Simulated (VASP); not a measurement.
# Ti3Cd (P-6m2) in VASP: reference runs

Aim: a first look at Ti3Cd with PBE, on the cell as given.

Program: VASP 6.6.1. These are calculated values, not measurements. Logs are shortened: lines on timing, memory, paths and dates and some standing lists are left out, and cuts for length are marked.

### Step 1. Starting point

Symmetry: P-6m2, No. 187, hexagonal system. The conventional cell has a = 3.170 Å, b = 3.170 Å, c = 10.078 Å, α = 90.00°, β = 90.00°, γ = 120.00°. Ti (site symmetry -6m2) is surrounded by 12 Ti at 3.02 to 3.17 Å. Around Ti (site symmetry 3m) lie 9 Ti at 3.02 to 3.17 Å and 3 Cd at 3.21 Å. Around Cd (site symmetry -6m2) lie 6 Cd at 3.17 Å and 6 Ti at 3.21 Å.

The cell was built by a generator and needn't be a form met in nature.

### Step 2. Single point, PBE

INCAR

```
ALGO = Normal ; EDIFF = 1E-7
ENCUT = 520 ; GGA = PE
ISIF = 2 ; ISMEAR = -1
LASPH = True ; LCHARG = True
LELF = True ; LREAL = False
LVHAR = True ; LWAVE = False
NBANDS = 32 ; NELM = 60
PREC = Accurate ; SIGMA = 0.05
```

KPOINTS

```
k-points
0
Gamma
  10 10 3
```

POSCAR

```
Ti3Cd
1.0
    3.1695677900      0.0000000000      0.0000000000
   -1.5847838900      2.7449262200      0.0000000000
    0.0000000000      0.0000000000     10.0780972400
Ti Cd
3 1
Direct
    0.0000000000      0.0000000000      0.5000000000
    0.6666666700      0.3333333300      0.2620335200
    0.6666666700      0.3333333300      0.7379664800
    0.0000000000      0.0000000000      0.0000000000
```

Potentials or basis: VASP PAW PBE potentials, release 64 (Ti_sv, Cd).

On the command line:

```console
> cat potpaw_PBE.64/Ti_sv/POTCAR potpaw_PBE.64/Cd/POTCAR > POTCAR
> mpirun -np 1 vasp_std > vasp.out
```

OUTCAR:

```text
EDIFF = 1E-7
   ENCUT = 520
   GGA = PE
   ISIF = 2
   ISMEAR = -1
   LASPH = True
   LREAL = False
   NELM = 60
   PREC = Accurate

 ion  position               nearest neighbor table
   1  0.000  0.000  0.500-
   2  0.667  0.333  0.262-   4 3.21   4 3.21   4 3.21
   3  0.667  0.333  0.738-   4 3.21   4 3.21   4 3.21
   4  0.000  0.000  0.000-   2 3.21   3 3.21   2 3.21   3 3.21   2 3.21   3 3.21

  LATTYP: Found a hexagonal cell.
 ALAT       =     3.1695677900
 C/A-ratio  =     3.1796440107

  Lattice vectors:

 A1 = (   3.1695677900,   0.0000000000,   0.0000000000)
 A2 = (  -1.5847838900,   2.7449262200,   0.0000000000)
 A3 = (   0.0000000000,   0.0000000000,  10.0780972400)

Analysis of symmetry for initial positions (statically):
=====================================================================
 Subroutine PRICEL returns:
 Original cell was already a primitive cell.

 Routine SETGRP: Setting up the symmetry group for a
 hexagonal supercell.

 Subroutine GETGRP returns: Found 12 space group operations
 (whereof 12 operations were pure point group operations)
 out of a pool of 24 trial point group operations.

The static configuration has the point symmetry D_3h.

Analysis of symmetry for dynamics (positions and initial velocities):
=====================================================================
 Subroutine PRICEL returns:
 Original cell was already a primitive cell.

 Routine SETGRP: Setting up the symmetry group for a
 hexagonal supercell.

 Subroutine GETGRP returns: Found 12 space group operations
 (whereof 12 operations were pure point group operations)
 out of a pool of 24 trial point group operations.

The dynamic configuration has the point symmetry D_3h.

 Subroutine INISYM returns: Found 12 space group operations
 (whereof 12 operations are pure point group operations),
 and found     1 'primitive' translations

----------------------------------------------------------------------------------------

                                     Primitive cell

  volume of cell :      87.6818

  direct lattice vectors                    reciprocal lattice vectors
     3.169567790  0.000000000  0.000000000     0.315500430  0.182154258  0.000000000
    -1.584783890  2.744926220  0.000000000     0.000000000  0.364308517  0.000000000
     0.000000000  0.000000000 10.078097240     0.000000000  0.000000000  0.099225080

  length of vectors
     3.169567790  3.169567783 10.078097240     0.364308516  0.364308517  0.099225080

  position of ions in fractional coordinates (direct lattice)
     0.000000000  0.000000000  0.500000000
     0.666666670  0.333333330  0.262033520
     0.666666670  0.333333330  0.737966480
     0.000000000  0.000000000  0.000000000

  ion indices of the primitive-cell ions
   primitive index   ion index
                 1           1
                 2           2
                 3           3
                 4           4

----------------------------------------------------------------------------------------

 KPOINTS: k-points

Automatic generation of k-mesh.
 Grid dimensions read from file:
 generate k-points for:   10   10    3

 Generating k-lattice:

  Cartesian coordinates                     Fractional coordinates (reciprocal lattice)
     0.031550043  0.018215426  0.000000000     0.100000000  0.000000000  0.000000000
     0.000000000  0.036430852  0.000000000     0.000000000  0.100000000  0.000000000
     0.000000000  0.000000000  0.033075027     0.000000000  0.000000000  0.333333333

  Length of vectors
     0.036430852  0.036430852  0.033075027

  Shift w.r.t. Gamma in fractional coordinates (k-lattice)
     0.000000000  0.000000000  0.000000000

 Subroutine IBZKPT returns following result:
 ===========================================

 Found     28 irreducible k-points:

 Following reciprocal coordinates:
            Coordinates               Weight
  0.000000  0.000000  0.000000      1.000000
  0.100000  0.000000  0.000000      6.000000
  0.200000  0.000000  0.000000      6.000000
  0.300000  0.000000  0.000000      6.000000
  0.400000  0.000000  0.000000      6.000000
  0.500000  0.000000  0.000000      3.000000
[... 16 lines left out ...]
  0.300000  0.100000  0.333333     24.000000
  0.400000  0.100000  0.333333     24.000000
 [... further k-points ...]
   k-points           NKPTS =     28   k-points in BZ     NKDIM =     28   number of bands    NBANDS=     32
   number of dos      NEDOS =    301   number of ions     NIONS =      4
   total plane-waves  NPLWV =  46080
   dimension x,y,z NGX =    24 NGY =   24 NGZ =   80
   dimension x,y,z NGXF=    48 NGYF=   48 NGZF=  160
   ions per type =               3   1
   NGX,Y,Z   is equivalent  to a cutoff of  12.59, 12.59, 13.20 a.u.
   NGXF,Y,Z  is equivalent  to a cutoff of  25.18, 25.18, 26.39 a.u.
 SYSTEM =  unknown system
   PREC   = accura    normal or accurate (medium, high low for compatibility)
   ISTART =      0    job   : 0-new  1-cont  2-samecut
   ICHARG =      2    charge: 1-file 2-atom 10-const
   ISPIN  =      1    spin polarized calculation?
   LNONCOLLINEAR =      F non collinear calculations
   LSORBIT =      F    spin-orbit coupling
   LASPH  =      T    aspherical Exc in radial PAW
   ENCUT  =  520.0 eV  38.22 Ry    6.18 a.u.   5.89  5.89 18.74*2*pi/ulx,y,z
   NELM   =     60;   NELMIN=  2; NELMDL= -5     # of ELM steps
   EDIFF  = 0.1E-06   stopping-criterion for ELM
   LREAL  =      F    real-space projection
   EDIFFG = 0.1E-05   stopping-criterion for IOM
   NSW    =      0    number of steps for IOM
   IBRION =     -1    ionic relax: 0-MD 1-quasi-New 2-CG
   NFREE  =      0    steps in history (QN), initial steepest desc. (CG)
   ISIF   =      2    stress and relaxation
   ISYM   =      2    0-nonsym 1-usesym 2-fastsym
   POTIM  = 0.5000    time-step for ionic-motion
   TEBEG  =    0.0;   TEEND  =   0.0 temperature during run
   PSTRESS=    0.0 pullay stress
   NELECT =      48.0000    total number of electrons
   NUPDOWN=      -1.0000    fix difference up-down
   EMIN   =  10.00;   EMAX   =-10.00  energy-range for DOS
   EFERMI =   0.00;   METHOD = LEGACY
   ISMEAR =    -1;   SIGMA  =   0.05  broadening in eV -4-tet -1-fermi 0-gaus
   EFERMI_NEDOS =   21; number of points for ismear=-14 and -15
   IALGO  =     38    algorithm
   IMIX   =      4    mixing-type and parameters
     AMIX     =   0.40;   BMIX     =  1.00
     AMIX_MAG =   1.60;   BMIX_MAG =  1.00
  volume/ion in A,a.u.               =      21.92       147.93
  Fermi-wavevector in a.u.,A,eV,Ry     =   1.339221  2.530760 24.402214  1.793512
  Thomas-Fermi vector in A             =   2.467630
   LORBIT       =      0    0 simple, 1 ext, 2 COOP (PROOUT), +10 PAW based schemes
   GGA     = PE    functional components
   LHFCALC =     F    Hartree Fock is set to
   AEXX    =    0.0000 exact exchange contribution
   IVDW    =     0    specifies the selected vdW correction
   LEPSILON=     F    determine dielectric tensor
   LRPA    =     F    only Hartree local field effects (RPA)
 non-spin polarized calculation
  energy-cutoff  :      520.00
  volume of cell :       87.68
 maximum number of plane-waves:      2376
 NGX is ok and might be reduce to    24
   NGX = 11   NGY = 11   NGZ = 37

 number of electron      48.0000007 magnetization

 Free energy of the ion-electron system (eV)
  ---------------------------------------------------
  ext. energy  EPLUGINS =         0.00000000
  ---------------------------------------------------
  free energy    TOTEN  =       -23.44254342 eV

  energy without entropy =      -23.40230958  energy(sigma->0) =      -23.42242650

 E-fermi :   5.1047     XC(G=0): -10.5626

 val. band max:        5.0914677601   @ k =   0.1000   0.1000   0.0000
 cond. band min:       5.1107778107   @ k =   0.3000   0.3000   0.0000
 fundamental gap:      0.0193100505
 Fermi energy:         5.1046996616

 k-point     1 :       0.0000    0.0000    0.0000
  band No.  band energies     occupation
      1     -52.0856      2.00000
      2     -52.0784      2.00000
      3     -51.9813      2.00000
      4     -28.4549      2.00000
      5     -28.3727      2.00000
      6     -28.1579      2.00000
[... 24 lines left out ...]
     31       6.6367      0.00000
     32       6.6367      0.00000

 k-point     2 :       0.1000    0.0000    0.0000
  band No.  band energies     occupation
      1     -52.0824      2.00000
      2     -52.0759      2.00000
      3     -51.9793      2.00000
      4     -28.4473      2.00000
      5     -28.3729      2.00000
      6     -28.1774      2.00000
[... 24 lines left out ...]
     31       6.5895      0.00000
     32       6.6025      0.00000

 k-point     3 :       0.2000    0.0000    0.0000
  band No.  band energies     occupation
      1     -52.0743      2.00000
      2     -52.0692      2.00000
      3     -51.9741      2.00000
      4     -28.4269      2.00000
      5     -28.3760      2.00000
      6     -28.2370      2.00000
[... 24 lines left out ...]
     31       6.5910      0.00000
     32       6.6177      0.00000

 k-point     4 :       0.3000    0.0000    0.0000
  band No.  band energies     occupation
      1     -52.0641      2.00000
      2     -52.0610      2.00000
      3     -51.9678      2.00000
      4     -28.4019      2.00000
      5     -28.3880      2.00000
      6     -28.3024      2.00000
[... 24 lines left out ...]
     31       6.9626      0.00000
     32       6.9710      0.00000

 k-point     5 :       0.4000    0.0000    0.0000
  band No.  band energies     occupation
      1     -52.0557      2.00000
      2     -52.0543      2.00000
      3     -51.9627      2.00000
      4     -28.4080      2.00000
      5     -28.3909      2.00000
      6     -28.3421      2.00000
[... 584 lines left out ...]
     31       6.3977      0.00000
     32       6.5791      0.00000

 k-point    22 :       0.2000    0.1000    0.3333
  band No.  band energies     occupation
      1     -52.0676      2.00000
      2     -52.0638      2.00000
      3     -51.9700      2.00000
      4     -28.4101      2.00000
      5     -28.3812      2.00000
      6     -28.2760      2.00000
[... 24 lines left out ...]
     31       6.8363      0.00000
     32       6.8600      0.00000

 k-point    23 :       0.3000    0.1000    0.3333
  band No.  band energies     occupation
      1     -52.0583      2.00000
      2     -52.0563      2.00000
      3     -51.9643      2.00000
      4     -28.3963      2.00000
      5     -28.3889      2.00000
      6     -28.3270      2.00000
[... 24 lines left out ...]
     31       7.2128      0.00000
     32       7.3593      0.00000

 k-point    24 :       0.4000    0.1000    0.3333
  band No.  band energies     occupation
      1     -52.0526      2.00000
      2     -52.0517      2.00000
      3     -51.9608      2.00000
      4     -28.4117      2.00000
      5     -28.3887      2.00000
      6     -28.3477      2.00000
[... 24 lines left out ...]
     31       7.3676      0.00000
     32       7.6028      0.00000

 [... further k-points ...]

------------------------ aborting loop because EDIFF is reached ----------------------------------------

  FORCE on cell =-STRESS in cart. coord.  units (eV):
  Direction    XX          YY          ZZ          XY          YZ          ZX
  --------------------------------------------------------------------------------------
  -------------------------------------------------------------------------------------
  Total       -6.8144863     -6.8144863     -6.4131575     -0.0000000     -0.0000000      0.0000000
  in kB     -124.5186613   -124.5186608   -117.1853236     -0.0000002     -0.0000000      0.0000000
  external PRESSURE =    -122.0742152 kB  Pullay stress =       0.0000000 kB

 VOLUME and BASIS-vectors are now :
 -----------------------------------------------------------------------------
  energy-cutoff  :      520.00
  volume of cell :       87.68
      direct lattice vectors                 reciprocal lattice vectors
     3.169567790  0.000000000  0.000000000     0.315500430  0.182154258  0.000000000
    -1.584783890  2.744926220  0.000000000     0.000000000  0.364308517  0.000000000
     0.000000000  0.000000000 10.078097240     0.000000000  0.000000000  0.099225080

 POSITION                                       TOTAL-FORCE (eV/Angst)
 -----------------------------------------------------------------------------------
      0.00000      0.00000      5.03905        -0.000000      0.000000      0.000000
      1.58478      0.91498      2.64080         0.000000     -0.000000      0.483238
      1.58478      0.91498      7.43730         0.000000     -0.000000     -0.483238
      0.00000      0.00000      0.00000        -0.000000      0.000000      0.000000
 -----------------------------------------------------------------------------------
    total drift:                               -0.000060      0.000035     -0.000000

  FREE ENERGIE OF THE ION-ELECTRON SYSTEM (eV)
  ---------------------------------------------------
  free  energy   TOTEN  =       -23.4425434227 eV

  energy  without entropy=      -23.4023095845  energy(sigma->0) =      -23.42242650
```

It took 88 s on 1 thread of Intel Xeon Platinum 8488C (Sapphire Rapids), shared host; peak memory 0.23 GiB.

Results:

* Free energy: -23.4425 eV
* Pressure: -12.2 GPa
* Largest force: 0.483 eV/Å
* Band gap on the k mesh: none (metal or under the smearing width)

Forces in eV/Å, atoms in the order of the input:
```
Ti   0.000  0.000  0.000
Ti   0.000  0.000  0.483
Ti   0.000  0.000 -0.483
Cd   0.000  0.000  0.000
```

Levels at points of the mesh, in eV from the Fermi level:
```tsv
k point	band 22	band 23	band 24	band 25	band 26	band 27
(0.00, 0.00, 0.00)	-0.53	0.45	0.59	0.59	0.64	0.64
(0.50, 0.00, 0.00)	-0.95	-0.81	-0.21	-0.19	0.62	0.77
```
